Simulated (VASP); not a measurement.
# Ta4P5 in VASP: notebook, part 2 of 2

VASP 6.6.1. The steps go on from the part before.

## (3) Electric field gradients, optB86b-vdW (the (0 0 1) slab of TaP, cut from the database cell, not relaxed)

INCAR reads:

```
SYSTEM = Ta4P5
AGGAC = 0.0 ; ALGO = Fast
DIPOL = 0.5 0.5 0.500 ; EDIFF = 1E-8
ENCUT = 520 ; GGA = MK
IDIPOL = 3 ; ISIF = 2
ISMEAR = 0 ; LASPH = .True.
LCHARG = .False. ; LDIPOL = .True.
LEFG = .True. ; LREAL = .False.
LUSE_VDW = .True. ; LWAVE = .False.
NELM = 60 ; PARAM1 = 0.1234
PARAM2 = 1.0 ; PREC = Accurate
SIGMA = 0.1
```

KPOINTS reads:

```
k-points
0
Gamma
  9 9 1
  0 0 0
```

POSCAR reads:

```
Ta4P5
1.0
    3.3203021954      0.0000000000      0.0000000000
   -1.6601510977      2.8754660495      0.0000000000
    0.0000000000      0.0000000000     28.2480438000
P Ta
5 4
Cartesian
    0.0000000000      0.0000000000      7.5000000000
    0.0000000000      0.0000000000     10.8120109500
    0.0000000000      0.0000000000     14.1240219000
    0.0000000000      0.0000000000     17.4360328500
    0.0000000000      0.0000000000     20.7480438000
    1.6601510977      0.9584887023      9.1560054750
    1.6601510977      0.9584887023     12.4680164250
    1.6601510977      0.9584887023     15.7800273750
    1.6601510977      0.9584887023     19.0920383250
```

Potentials or basis: VASP PAW PBE potentials, release 64 (P, Ta_pv).

Run with:

```bash
$ cat potpaw_PBE.64/P/POTCAR potpaw_PBE.64/Ta_pv/POTCAR > POTCAR
$ mpirun -np 1 vasp_std > vasp.out
```

OUTCAR:

```text
SYSTEM = Ta4P5
   EDIFF = 1E-8
   ENCUT = 520
   GGA = MK
   ISIF = 2
   ISMEAR = 0
   LASPH = .True.
   LREAL = .False.
   NELM = 60
   PREC = Accurate

 ion  position               nearest neighbor table
   1  0.000  0.000  0.266-   6 2.53   6 2.53   6 2.53
   2  0.000  0.000  0.383-   6 2.53   7 2.53   6 2.53   6 2.53   7 2.53   7 2.53
   3  0.000  0.000  0.500-   7 2.53   8 2.53   7 2.53   8 2.53   7 2.53   8 2.53
   4  0.000  0.000  0.617-   9 2.53   8 2.53   9 2.53   9 2.53   8 2.53   8 2.53
   5  0.000  0.000  0.734-   9 2.53   9 2.53   9 2.53
   6  0.667  0.333  0.324-   2 2.53   1 2.53   2 2.53   2 2.53   1 2.53   1 2.53   7 3.31
   7  0.667  0.333  0.441-   3 2.53   2 2.53   3 2.53   3 2.53   2 2.53   2 2.53   8 3.31   6 3.31

   8  0.667  0.333  0.559-   3 2.53   4 2.53   3 2.53   3 2.53   4 2.53   4 2.53   7 3.31   9 3.31

   9  0.667  0.333  0.676-   4 2.53   5 2.53   4 2.53   4 2.53   5 2.53   5 2.53   8 3.31

  LATTYP: Found a hexagonal cell.
 ALAT       =     3.3203021954
 C/A-ratio  =     8.5076725363

  Lattice vectors:

 A1 = (   3.3203021954,   0.0000000000,   0.0000000000)
 A2 = (  -1.6601510977,   2.8754660495,   0.0000000000)
 A3 = (   0.0000000000,   0.0000000000,  28.2480438000)

Analysis of symmetry for initial positions (statically):
=====================================================================
 Subroutine PRICEL returns:
 Original cell was already a primitive cell.

 Routine SETGRP: Setting up the symmetry group for a
 hexagonal supercell.

 Subroutine GETGRP returns: Found 12 space group operations
 (whereof 12 operations were pure point group operations)
 out of a pool of 24 trial point group operations.

The static configuration has the point symmetry D_3h.

Analysis of symmetry for dynamics (positions and initial velocities):
=====================================================================
 Subroutine PRICEL returns:
 Original cell was already a primitive cell.

 Routine SETGRP: Setting up the symmetry group for a
 hexagonal supercell.

 Subroutine GETGRP returns: Found 12 space group operations
 (whereof 12 operations were pure point group operations)
 out of a pool of 24 trial point group operations.

The dynamic configuration has the point symmetry D_3h.

 Subroutine INISYM returns: Found 12 space group operations
 (whereof 12 operations are pure point group operations),
 and found     1 'primitive' translations

----------------------------------------------------------------------------------------

                                     Primitive cell

  volume of cell :     269.6958

  direct lattice vectors                    reciprocal lattice vectors
     3.320302195  0.000000000  0.000000000     0.301177405  0.173884856  0.000000000
    -1.660151098  2.875466049  0.000000000     0.000000000  0.347769712  0.000000000
     0.000000000  0.000000000 28.248043800     0.000000000  0.000000000  0.035400681

  length of vectors
     3.320302195  3.320302195 28.248043800     0.347769712  0.347769712  0.035400681

[... 132 lines left out ...]
  free energy    TOTEN  =       -63.00080382 eV

  energy without entropy =      -62.96774286  energy(sigma->0) =      -62.98427334

 E-fermi :   1.2347     XC(G=0):  -7.2297

 val. band max:        1.1761088544   @ k =   0.3333   0.1111   0.0000
 cond. band min:       1.2498263692   @ k =   0.4444   0.0000   0.0000
 fundamental gap:      0.0737175148
 Fermi energy:         1.2347165912

 k-point     1 :       0.0000    0.0000    0.0000
  band No.  band energies     occupation
      1     -33.2600      2.00000
      2     -33.1475      2.00000
      3     -32.9750      2.00000
      4     -32.9643      2.00000
      5     -32.9503      2.00000
      6     -32.9503      2.00000
[... 517 lines left out ...]
     40       4.0803      0.00000
     41       4.2887      0.00000

------------------------ aborting loop because EDIFF is reached ----------------------------------------

 vacuum level on the upper side and lower side of the slab       (xc-potential included)        -0.730        -0.730

  FORCE on cell =-STRESS in cart. coord.  units (eV):
  Direction    XX          YY          ZZ          XY          YZ          ZX
  --------------------------------------------------------------------------------------
  -------------------------------------------------------------------------------------
  Total       -0.7107965     -0.7107965      0.3927668     -0.0000000     -0.0000000      0.0000000
  in kB       -4.2226166     -4.2226166      2.3333027     -0.0000000     -0.0000000      0.0000000
  external PRESSURE =      -2.0373102 kB  Pullay stress =       0.0000000 kB

 VOLUME and BASIS-vectors are now :
 -----------------------------------------------------------------------------
  energy-cutoff  :      520.00
  volume of cell :      269.70
      direct lattice vectors                 reciprocal lattice vectors
     3.320302195  0.000000000  0.000000000     0.301177405  0.173884856  0.000000000
    -1.660151098  2.875466049  0.000000000     0.000000000  0.347769712  0.000000000
     0.000000000  0.000000000 28.248043800     0.000000000  0.000000000  0.035400681

 POSITION                                       TOTAL-FORCE (eV/Angst)
 -----------------------------------------------------------------------------------
      0.00000      0.00000      7.50000         0.000000      0.000000      1.269658
      0.00000      0.00000     10.81201        -0.000000      0.000000      0.567593
      0.00000      0.00000     14.12402        -0.000000      0.000000      0.000000
      0.00000      0.00000     17.43603        -0.000000      0.000000     -0.567593
      0.00000      0.00000     20.74804         0.000000      0.000000     -1.269658
      1.66015      0.95849      9.15601         0.000000      0.000000     -2.130878
      1.66015      0.95849     12.46802        -0.000000      0.000000      0.044153
      1.66015      0.95849     15.78003        -0.000000     -0.000000     -0.044153
      1.66015      0.95849     19.09204         0.000000      0.000000      2.130878
 -----------------------------------------------------------------------------------
    total drift:                               -0.000001     -0.000022      0.000000

  FREE ENERGIE OF THE ION-ELECTRON SYSTEM (eV)
  ---------------------------------------------------
  free  energy   TOTEN  =       -63.0008038169 eV

  energy  without entropy=      -62.9677428633  energy(sigma->0) =      -62.98427334

Total vdW correction in eV:      8.2616698

 Electric field gradients (V/A^2)
---------------------------------------------------------------------
 ion       V_xx      V_yy      V_zz      V_xy      V_xz      V_yz
---------------------------------------------------------------------
   1       2.474     2.475    -4.949     0.000     0.000    -0.000
   2       6.635     6.635   -13.270     0.000     0.000    -0.000
   3       4.442     4.442    -8.884     0.000    -0.000     0.000
   4       6.635     6.635   -13.270     0.000    -0.000     0.000
   5       2.474     2.475    -4.949     0.000    -0.000     0.000
   6      40.356    40.357   -80.713     0.000     0.000    -0.000
   7      39.482    39.483   -78.965     0.000     0.000    -0.000
   8      39.482    39.483   -78.965     0.000    -0.000     0.000
   9      40.356    40.357   -80.713     0.000    -0.000     0.000
---------------------------------------------------------------------

 Electric field gradients after diagonalization (V/A^2)
 (convention: |V_zz| > |V_xx| > |V_yy|)
----------------------------------------------------------------------
 ion       V_xx      V_yy      V_zz     asymmetry (V_yy - V_xx)/ V_zz
----------------------------------------------------------------------
   1       2.475     2.474    -4.949       0.000
   2       6.635     6.635   -13.270       0.000
   3       4.442     4.442    -8.884       0.000
   4       6.635     6.635   -13.270       0.000
   5       2.475     2.474    -4.949       0.000
   6      40.357    40.356   -80.713       0.000
   7      39.483    39.482   -78.965       0.000
   8      39.483    39.482   -78.965       0.000
   9      40.357    40.356   -80.713       0.000
----------------------------------------------------------------------

           NMR quadrupolar parameters

 Cq : quadrupolar parameter    Cq=e*Q*V_zz/h
 eta: asymmetry parameters     (V_yy - V_xx)/ V_zz
 Q  : nuclear electric quadrupole moment in mb (millibarn)
----------------------------------------------------------------------
 ion       Cq(MHz)       eta       Q (mb)
----------------------------------------------------------------------
   1      -0.012       0.000       1.000
   2      -0.032       0.000       1.000
   3      -0.021       0.000       1.000
   4      -0.032       0.000       1.000
   5      -0.012       0.000       1.000
   6      -0.195       0.000       1.000
   7      -0.191       0.000       1.000
   8      -0.191       0.000       1.000
   9      -0.195       0.000       1.000
----------------------------------------------------------------------

 vacuum level on the upper side and lower side of the slab         6.172         6.172
```

Run time: 13 min. Hardware: 1 thread of Intel Xeon Platinum 8488C (Sapphire Rapids), shared host; peak memory 1.2 GiB.

What came out:

* Free energy: -63.0008 eV
* Largest force: 2.131 eV/Å
* Band gap on the k mesh: none (metal or under the smearing width)

Forces on the atoms (eV/Å):
```
P    0.000  0.000  1.270
P    0.000  0.000  0.568
P    0.000  0.000  0.000
P    0.000  0.000 -0.568
P    0.000  0.000 -1.270
Ta   0.000  0.000 -2.131
Ta   0.000  0.000  0.044
Ta   0.000  0.000 -0.044
Ta   0.000  0.000  2.131
```

Levels at points of the mesh, in eV from the Fermi level:
```
           k point  band 31  band 32  band 33  band 34  band 35  band 36  band 37  band 38
(0.00, 0.00, 0.00)    -0.59    -0.51    -0.34     0.10     0.10     0.37     0.90     0.90
```

Electric field gradients, principal values (V/Å²):
| atom | Vxx | Vyy | Vzz |
| --- | --- | --- | --- |
| 1 P | 2.474 | 2.475 | -4.949 |
| 2 P | 6.635 | 6.635 | -13.270 |
| 3 P | 4.442 | 4.442 | -8.884 |
| 4 P | 6.635 | 6.635 | -13.270 |
| 5 P | 2.474 | 2.475 | -4.949 |
| 6 Ta | 40.356 | 40.357 | -80.713 |
| 7 Ta | 39.482 | 39.483 | -78.965 |
| 8 Ta | 39.482 | 39.483 | -78.965 |
| 9 Ta | 40.356 | 40.357 | -80.713 |

Caveat: the PAW data sets were made with another functional, which shifts forces and pressure a little. Spin-orbit coupling is left out, which matters for the levels of Ta.
